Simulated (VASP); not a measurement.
# Si (Fd-3m) in VASP: a series of runs

The runs below take Si through single point, with LDA, PBE+D3(BJ).

Everything below comes from runs of VASP 6.6.1. Logs are shortened: lines on timing, memory, paths and dates and some standing lists are left out, and cuts for length are marked.

## Step 1: The cell of the first run

Symmetry: Fd-3m, No. 227, cubic system. The conventional cell has a = 5.402 Å, b = 5.402 Å, c = 5.402 Å, α = 90.00°, β = 90.00°, γ = 90.00°. Within 3.1 Å of Si (site symmetry -43m) lie 4 Si at 2.34 Å.

## Step 2: Single point, LDA

Contents of INCAR:

```
SYSTEM = Si
PREC = Accurate
ENCUT = 520
EDIFF = 1E-6
ISMEAR = -1
SIGMA = 0.05
LREAL = .FALSE.
LASPH = .TRUE.
NELM = 60
ALGO = Normal
ISIF = 2
LWAVE = .FALSE.
LCHARG = .FALSE.
NBANDS = 11
```

Contents of KPOINTS:

```
regular mesh
0
G
  8 8 8
  0 0 0
```

Contents of POSCAR:

```
Si
1.0
    0.0000000000      2.7009629640      2.7009629640
    2.7009629640      0.0000000000      2.7009629640
    2.7009629640      2.7009629640      0.0000000000
Si
2
Direct
    0.5000000000      0.5000000000      0.5000000000
    0.7500000000      0.7500000000      0.7500000000
```

Potentials or basis: VASP PAW LDA potentials, release 64 (Si).

On the command line:

```console
cat potpaw_LDA.64/Si/POTCAR > POTCAR
mpirun -np 1 vasp_std > vasp.out
```

OUTCAR:

```text
SYSTEM = Si
   PREC = Accurate
   ENCUT = 520
   EDIFF = 1E-6
   ISMEAR = -1
   LREAL = .FALSE.
   LASPH = .TRUE.
   NELM = 60
   ISIF = 2

 ion  position               nearest neighbor table
   1  0.500  0.500  0.500-   2 2.34   2 2.34   2 2.34   2 2.34
   2  0.750  0.750  0.750-   1 2.34   1 2.34   1 2.34   1 2.34

  LATTYP: Found a face centered cubic cell.
 ALAT       =     5.4019259280

  Lattice vectors:

 A1 = (   0.0000000000,   2.7009629640,   2.7009629640)
 A2 = (   2.7009629640,   0.0000000000,   2.7009629640)
 A3 = (   2.7009629640,   2.7009629640,   0.0000000000)

Analysis of symmetry for initial positions (statically):
=====================================================================
 Subroutine PRICEL returns:
 Original cell was already a primitive cell.

 Routine SETGRP: Setting up the symmetry group for a
 face centered cubic supercell.

 Subroutine GETGRP returns: Found 48 space group operations
 (whereof 24 operations were pure point group operations)
 out of a pool of 48 trial point group operations.

The static configuration has the point symmetry T_d .
 The point group associated with its full space group is O_h .

Analysis of symmetry for dynamics (positions and initial velocities):
=====================================================================
 Subroutine PRICEL returns:
 Original cell was already a primitive cell.

 Routine SETGRP: Setting up the symmetry group for a
 face centered cubic supercell.

 Subroutine GETGRP returns: Found 48 space group operations
 (whereof 24 operations were pure point group operations)
 out of a pool of 48 trial point group operations.

The dynamic configuration has the point symmetry T_d .
 The point group associated with its full space group is O_h .

 Subroutine INISYM returns: Found 48 space group operations
 (whereof 24 operations are pure point group operations),
 and found     1 'primitive' translations

----------------------------------------------------------------------------------------

                                     Primitive cell

  volume of cell :      39.4081

  direct lattice vectors                    reciprocal lattice vectors
     0.000000000  2.700962964  2.700962964    -0.185119162  0.185119162  0.185119162
     2.700962964  0.000000000  2.700962964     0.185119162 -0.185119162  0.185119162
     2.700962964  2.700962964  0.000000000     0.185119162  0.185119162 -0.185119162

  length of vectors
     3.819738455  3.819738455  3.819738455     0.320635794  0.320635794  0.320635794

  position of ions in fractional coordinates (direct lattice)
     0.500000000  0.500000000  0.500000000
     0.750000000  0.750000000  0.750000000

  ion indices of the primitive-cell ions
   primitive index   ion index
                 1           1
                 2           2

----------------------------------------------------------------------------------------

 KPOINTS: regular mesh

Automatic generation of k-mesh.
 Grid dimensions read from file:
 generate k-points for:    8    8    8

 Generating k-lattice:

  Cartesian coordinates                     Fractional coordinates (reciprocal lattice)
    -0.023139895  0.023139895  0.023139895     0.125000000  0.000000000  0.000000000
     0.023139895 -0.023139895  0.023139895     0.000000000  0.125000000  0.000000000
     0.023139895  0.023139895 -0.023139895     0.000000000  0.000000000  0.125000000

  Length of vectors
     0.040079474  0.040079474  0.040079474

  Shift w.r.t. Gamma in fractional coordinates (k-lattice)
     0.000000000  0.000000000  0.000000000

 Subroutine IBZKPT returns following result:
 ===========================================

 Found     29 irreducible k-points:

 Following reciprocal coordinates:
            Coordinates               Weight
  0.000000  0.000000  0.000000      1.000000
  0.125000  0.000000  0.000000      8.000000
  0.250000  0.000000  0.000000      8.000000
  0.375000  0.000000  0.000000      8.000000
  0.500000  0.000000  0.000000      4.000000
  0.125000  0.125000  0.000000      6.000000
[... 16 lines left out ...]
  0.500000  0.250000  0.125000     48.000000
 -0.375000  0.250000  0.125000     24.000000
 [... further k-points ...]
   k-points           NKPTS =     29   k-points in BZ     NKDIM =     29   number of bands    NBANDS=     11
   number of dos      NEDOS =    301   number of ions     NIONS =      2
   total plane-waves  NPLWV =  21952
   dimension x,y,z NGX =    28 NGY =   28 NGZ =   28
   dimension x,y,z NGXF=    56 NGYF=   56 NGZF=   56
   ions per type =               2
   NGX,Y,Z   is equivalent  to a cutoff of  12.19, 12.19, 12.19 a.u.
   NGXF,Y,Z  is equivalent  to a cutoff of  24.37, 24.37, 24.37 a.u.
 SYSTEM =  Si
   PREC   = accura    normal or accurate (medium, high low for compatibility)
   ISTART =      0    job   : 0-new  1-cont  2-samecut
   ICHARG =      2    charge: 1-file 2-atom 10-const
   ISPIN  =      1    spin polarized calculation?
   LNONCOLLINEAR =      F non collinear calculations
   LSORBIT =      F    spin-orbit coupling
   LASPH  =      T    aspherical Exc in radial PAW
   ENCUT  =  520.0 eV  38.22 Ry    6.18 a.u.   7.10  7.10  7.10*2*pi/ulx,y,z
   NELM   =     60;   NELMIN=  2; NELMDL= -5     # of ELM steps
   EDIFF  = 0.1E-05   stopping-criterion for ELM
   LREAL  =      F    real-space projection
   EDIFFG = 0.1E-04   stopping-criterion for IOM
   NSW    =      0    number of steps for IOM
   IBRION =     -1    ionic relax: 0-MD 1-quasi-New 2-CG
   NFREE  =      0    steps in history (QN), initial steepest desc. (CG)
   ISIF   =      2    stress and relaxation
   ISYM   =      2    0-nonsym 1-usesym 2-fastsym
   POTIM  = 0.5000    time-step for ionic-motion
   TEBEG  =    0.0;   TEEND  =   0.0 temperature during run
   PSTRESS=    0.0 pullay stress
   NELECT =       8.0000    total number of electrons
   NUPDOWN=      -1.0000    fix difference up-down
   EMIN   =  10.00;   EMAX   =-10.00  energy-range for DOS
   EFERMI =   0.00;   METHOD = LEGACY
   ISMEAR =    -1;   SIGMA  =   0.05  broadening in eV -4-tet -1-fermi 0-gaus
   EFERMI_NEDOS =   21; number of points for ismear=-14 and -15
   IALGO  =     38    algorithm
   IMIX   =      4    mixing-type and parameters
     AMIX     =   0.40;   BMIX     =  1.00
     AMIX_MAG =   1.60;   BMIX_MAG =  1.00
  volume/ion in A,a.u.               =      19.70       132.97
  Fermi-wavevector in a.u.,A,eV,Ry     =   0.962150  1.818200 12.595362  0.925733
  Thomas-Fermi vector in A             =   2.091584
   LORBIT       =      0    0 simple, 1 ext, 2 COOP (PROOUT), +10 PAW based schemes
   GGA     = CA    functional components
   LHFCALC =     F    Hartree Fock is set to
   AEXX    =    0.0000 exact exchange contribution
   IVDW    =     0    specifies the selected vdW correction
   LEPSILON=     F    determine dielectric tensor
   LRPA    =     F    only Hartree local field effects (RPA)
 non-spin polarized calculation
  energy-cutoff  :      520.00
  volume of cell :       39.41
 maximum number of plane-waves:      1072
   NGX = 15   NGY = 15   NGZ = 15

 number of electron       8.0000001 magnetization

 Free energy of the ion-electron system (eV)
  ---------------------------------------------------
  ext. energy  EPLUGINS =         0.00000000
  ---------------------------------------------------
  free energy    TOTEN  =       -11.91558301 eV

  energy without entropy =      -11.91549888  energy(sigma->0) =      -11.91554094

 E-fermi :   6.1582     XC(G=0):  -9.6652

 val. band max:        5.9350260017   @ k =   0.0000   0.0000   0.0000
 cond. band min:       6.4244568835   @ k =   0.3750   0.3750   0.0000
 fundamental gap:      0.4894308818
 Fermi energy:         6.1582361440

 k-point     1 :       0.0000    0.0000    0.0000
  band No.  band energies     occupation
      1      -6.1321      2.00000
      2       5.9350      1.97723
      3       5.9350      1.97723
      4       5.9350      1.97723
      5       8.4652      0.00000
      6       8.4652      0.00000
      7       8.4652      0.00000
      8       9.3273      0.00000
      9      13.6702      0.00000
     10      13.6702      0.00000
     11      13.6794      0.00000

 k-point     2 :       0.1250    0.0000    0.0000
  band No.  band energies     occupation
      1      -5.9251      2.00000
      2       4.3178      2.00000
      3       5.6409      1.99994
      4       5.6409      1.99994
      5       8.4030      0.00000
      6       8.8958      0.00000
      7       8.8958      0.00000
      8      10.6586      0.00000
      9      13.1591      0.00000
     10      13.1591      0.00000
     11      14.4934      0.00000

 k-point     3 :       0.2500    0.0000    0.0000
  band No.  band energies     occupation
      1      -5.3205      2.00000
      2       1.9628      2.00000
      3       5.1657      2.00000
      4       5.1657      2.00000
      5       7.9185      0.00000
      6       9.4102      0.00000
      7       9.4102      0.00000
      8      12.8300      0.00000
      9      13.1038      0.00000
     10      13.1038      0.00000
     11      14.7639      0.00000

 k-point     4 :       0.3750    0.0000    0.0000
  band No.  band energies     occupation
      1      -4.4099      2.00000
      2      -0.0854      2.00000
      3       4.8378      2.00000
      4       4.8378      2.00000
      5       7.5501      0.00000
      6       9.3377      0.00000
      7       9.3377      0.00000
      8      13.6476      0.00000
      9      14.5069      0.00000
     10      14.5069      0.00000
     11      15.5647      0.00000

 k-point     5 :       0.5000    0.0000    0.0000
  band No.  band energies     occupation
      1      -3.7530      2.00000
      2      -1.1307      2.00000
      3       4.7259      2.00000
      4       4.7259      2.00000
      5       7.4211      0.00000
      6       9.2194      0.00000
      7       9.2194      0.00000
      8      13.4719      0.00000
      9      16.4932      0.00000
     10      16.4932      0.00000
     11      17.2144      0.00000
[... 211 lines left out ...]
 k-point    21 :       0.5000    0.5000    0.0000
  band No.  band energies     occupation
      1      -1.9304      2.00000
      2      -1.9304      2.00000
      3       3.0401      2.00000
      4       3.0401      2.00000
      5       6.5079      0.00183
      6       6.5079      0.00183
      7      16.0492      0.00000
      8      16.0492      0.00000
      9      16.9072      0.00000
     10      16.9072      0.00000
     11      18.5137      0.00000

 k-point    22 :       0.3750    0.2500    0.1250
  band No.  band energies     occupation
      1      -4.7832      2.00000
      2       1.6241      2.00000
      3       3.1590      2.00000
      4       4.4842      2.00000
      5       8.3146      0.00000
      6       9.8059      0.00000
      7      10.0502      0.00000
      8      11.4202      0.00000
      9      13.7147      0.00000
     10      16.2148      0.00000
     11      16.9148      0.00000

 k-point    23 :       0.5000    0.2500    0.1250
  band No.  band energies     occupation
      1      -3.8788      2.00000
      2       0.0469      2.00000
      3       2.5459      2.00000
      4       3.9690      2.00000
      5       8.7417      0.00000
      6       9.4312      0.00000
      7      10.9000      0.00000
      8      11.8495      0.00000
      9      14.9447      0.00000
     10      15.6230      0.00000
     11      17.8701      0.00000

 k-point    24 :      -0.3750    0.2500    0.1250
  band No.  band energies     occupation
      1      -3.2085      2.00000
      2      -0.9220      2.00000
      3       2.4194      2.00000
      4       3.7332      2.00000
      5       8.9553      0.00000
      6       8.9746      0.00000
      7      11.8274      0.00000
      8      13.0036      0.00000
      9      13.3030      0.00000
     10      16.4684      0.00000
     11      17.6292      0.00000

 [... further k-points ...]
[... 5 lines left out ...]
  --------------------------------------------------------------------------------------
  -------------------------------------------------------------------------------------
  Total        0.0137681      0.0137681      0.0137681      0.0000000      0.0000000     -0.0000000
  in kB        0.5597550      0.5597550      0.5597550      0.0000000      0.0000000     -0.0000000
  external PRESSURE =       0.5597550 kB  Pullay stress =       0.0000000 kB

 VOLUME and BASIS-vectors are now :
 -----------------------------------------------------------------------------
  energy-cutoff  :      520.00
  volume of cell :       39.41
      direct lattice vectors                 reciprocal lattice vectors
     0.000000000  2.700962964  2.700962964    -0.185119162  0.185119162  0.185119162
     2.700962964  0.000000000  2.700962964     0.185119162 -0.185119162  0.185119162
     2.700962964  2.700962964  0.000000000     0.185119162  0.185119162 -0.185119162

 POSITION                                       TOTAL-FORCE (eV/Angst)
 -----------------------------------------------------------------------------------
      2.70096      2.70096      2.70096         0.000000      0.000000      0.000000
      4.05144      4.05144      4.05144        -0.000000     -0.000000     -0.000000
 -----------------------------------------------------------------------------------
    total drift:                                0.000000      0.000000     -0.000000

  FREE ENERGIE OF THE ION-ELECTRON SYSTEM (eV)
  ---------------------------------------------------
  free  energy   TOTEN  =       -11.9155830092 eV

  energy  without entropy=      -11.9154988774  energy(sigma->0) =      -11.91554094
```

It took 15 s on 1 thread of Intel Xeon 8259CL, shared host; peak memory 0.13 GiB.

Results:

- Free energy: -11.9156 eV
- Pressure: 0.1 GPa
- Band gap on the k mesh: 0.49 eV, indirect (least direct gap 2.53 eV)

A k mesh can miss the band edges. LDA gaps usually lie below the measured ones, often by a third to a half.

## Step 3: Single point, PBE+D3(BJ)

This run uses another cell than the first one, of 19.76 Å³/atom, 1.003 times its volume.

Contents of INCAR:

```
PREC     = Accurate       # precision mode
ENCUT    = 520            # plane-wave cutoff, eV
EDIFF    = 1E-7           # SCF threshold, eV
ISMEAR   = -1             # smearing method
SIGMA    = 0.05           # smearing width, eV
LREAL    = False          # projectors in reciprocal space
LASPH    = True           # aspherical terms in the spheres
NELM     = 80             # most SCF steps
ALGO     = Normal         # electronic algorithm
ISIF     = 2              # what is computed and relaxed
LWAVE    = False          # write WAVECAR
LCHARG   = False          # write CHGCAR
GGA      = PE             # functional
IVDW     = 12             # dispersion correction
NBANDS   = 11             # bands
```

Contents of KPOINTS:

```
Automatic mesh
0
Gamma
  8 8 8
```

Contents of POSCAR:

```
Si
1.0
    0.0000000000      2.7035831784      2.7035831784
    2.7035831784      0.0000000000      2.7035831784
    2.7035831784      2.7035831784      0.0000000000
Si
2
Direct
    0.5000000000      0.5000000000      0.5000000000
    0.7500000000      0.7500000000      0.7500000000
```

Potentials or basis: VASP PAW PBE potentials, release 64 (Si).

On the command line:

```console
cat potpaw_PBE.64/Si/POTCAR > POTCAR
mpirun -np 1 vasp_std > vasp.out
```

OUTCAR:

```text
PREC = Accurate
   ENCUT = 520
   EDIFF = 1E-7
   ISMEAR = -1
   LREAL = False
   LASPH = True
   NELM = 80
   ISIF = 2
   GGA = PE
   IVDW = 12
 IVDW          = 12

 ion  position               nearest neighbor table
   1  0.500  0.500  0.500-   2 2.34   2 2.34   2 2.34   2 2.34
   2  0.750  0.750  0.750-   1 2.34   1 2.34   1 2.34   1 2.34

  LATTYP: Found a face centered cubic cell.
 ALAT       =     5.4071663568

  Lattice vectors:

 A1 = (   0.0000000000,   2.7035831784,   2.7035831784)
 A2 = (   2.7035831784,   0.0000000000,   2.7035831784)
[... 523 lines left out ...]

 Edisp (eV)   -0.63652

 E8    (eV) :    -0.2640

  FORCE on cell =-STRESS in cart. coord.  units (eV):
  Direction    XX          YY          ZZ          XY          YZ          ZX
  --------------------------------------------------------------------------------------
  -------------------------------------------------------------------------------------
  Total       0.16484     0.16484     0.16484    -0.00000     0.00000     0.00000
  in kB       6.68218     6.68218     6.68218    -0.00000     0.00000     0.00000
  external pressure =        6.68 kB  Pullay stress =        0.00 kB

 VOLUME and BASIS-vectors are now :
 -----------------------------------------------------------------------------
  energy-cutoff  :      520.00
  volume of cell :       39.52
      direct lattice vectors                 reciprocal lattice vectors
     0.000000000  2.703583178  2.703583178    -0.184939751  0.184939751  0.184939751
     2.703583178  0.000000000  2.703583178     0.184939751 -0.184939751  0.184939751
     2.703583178  2.703583178  0.000000000     0.184939751  0.184939751 -0.184939751

 POSITION                                       TOTAL-FORCE (eV/Angst)
 -----------------------------------------------------------------------------------
      2.70358      2.70358      2.70358         0.000000     -0.000000      0.000000
      4.05537      4.05537      4.05537        -0.000000      0.000000     -0.000000
 -----------------------------------------------------------------------------------
    total drift:                                0.000000      0.000000     -0.000000

  FREE ENERGIE OF THE ION-ELECTRON SYSTEM (eV)
  ---------------------------------------------------
  free  energy   TOTEN  =       -11.4690951377 eV

  energy  without entropy=      -11.4690607967  energy(sigma->0) =      -11.46907797
```

Wall time 19 s (1 thread of Intel Xeon 8259CL, shared host); peak memory 0.16 GiB.

What came out:

- Free energy: -11.4691 eV
- Pressure: 0.7 GPa
- Band gap on the k mesh: 0.59 eV, indirect (least direct gap 2.57 eV)
- Dispersion energy per atom: -0.318 eV

Levels at points of the mesh, in eV from the valence-band top:
```tsv
k point	band 2	band 3	band 4	band 5	band 6	band 7
(0.00, 0.00, 0.00)	0.00	0.00	0.00	2.57	2.57	2.57
(0.50, 0.00, 0.00)	-7.03	-1.21	-1.21	1.59	3.33	3.33
(0.50, 0.50, 0.00)	-7.86	-2.88	-2.88	0.68	0.68	10.23
```
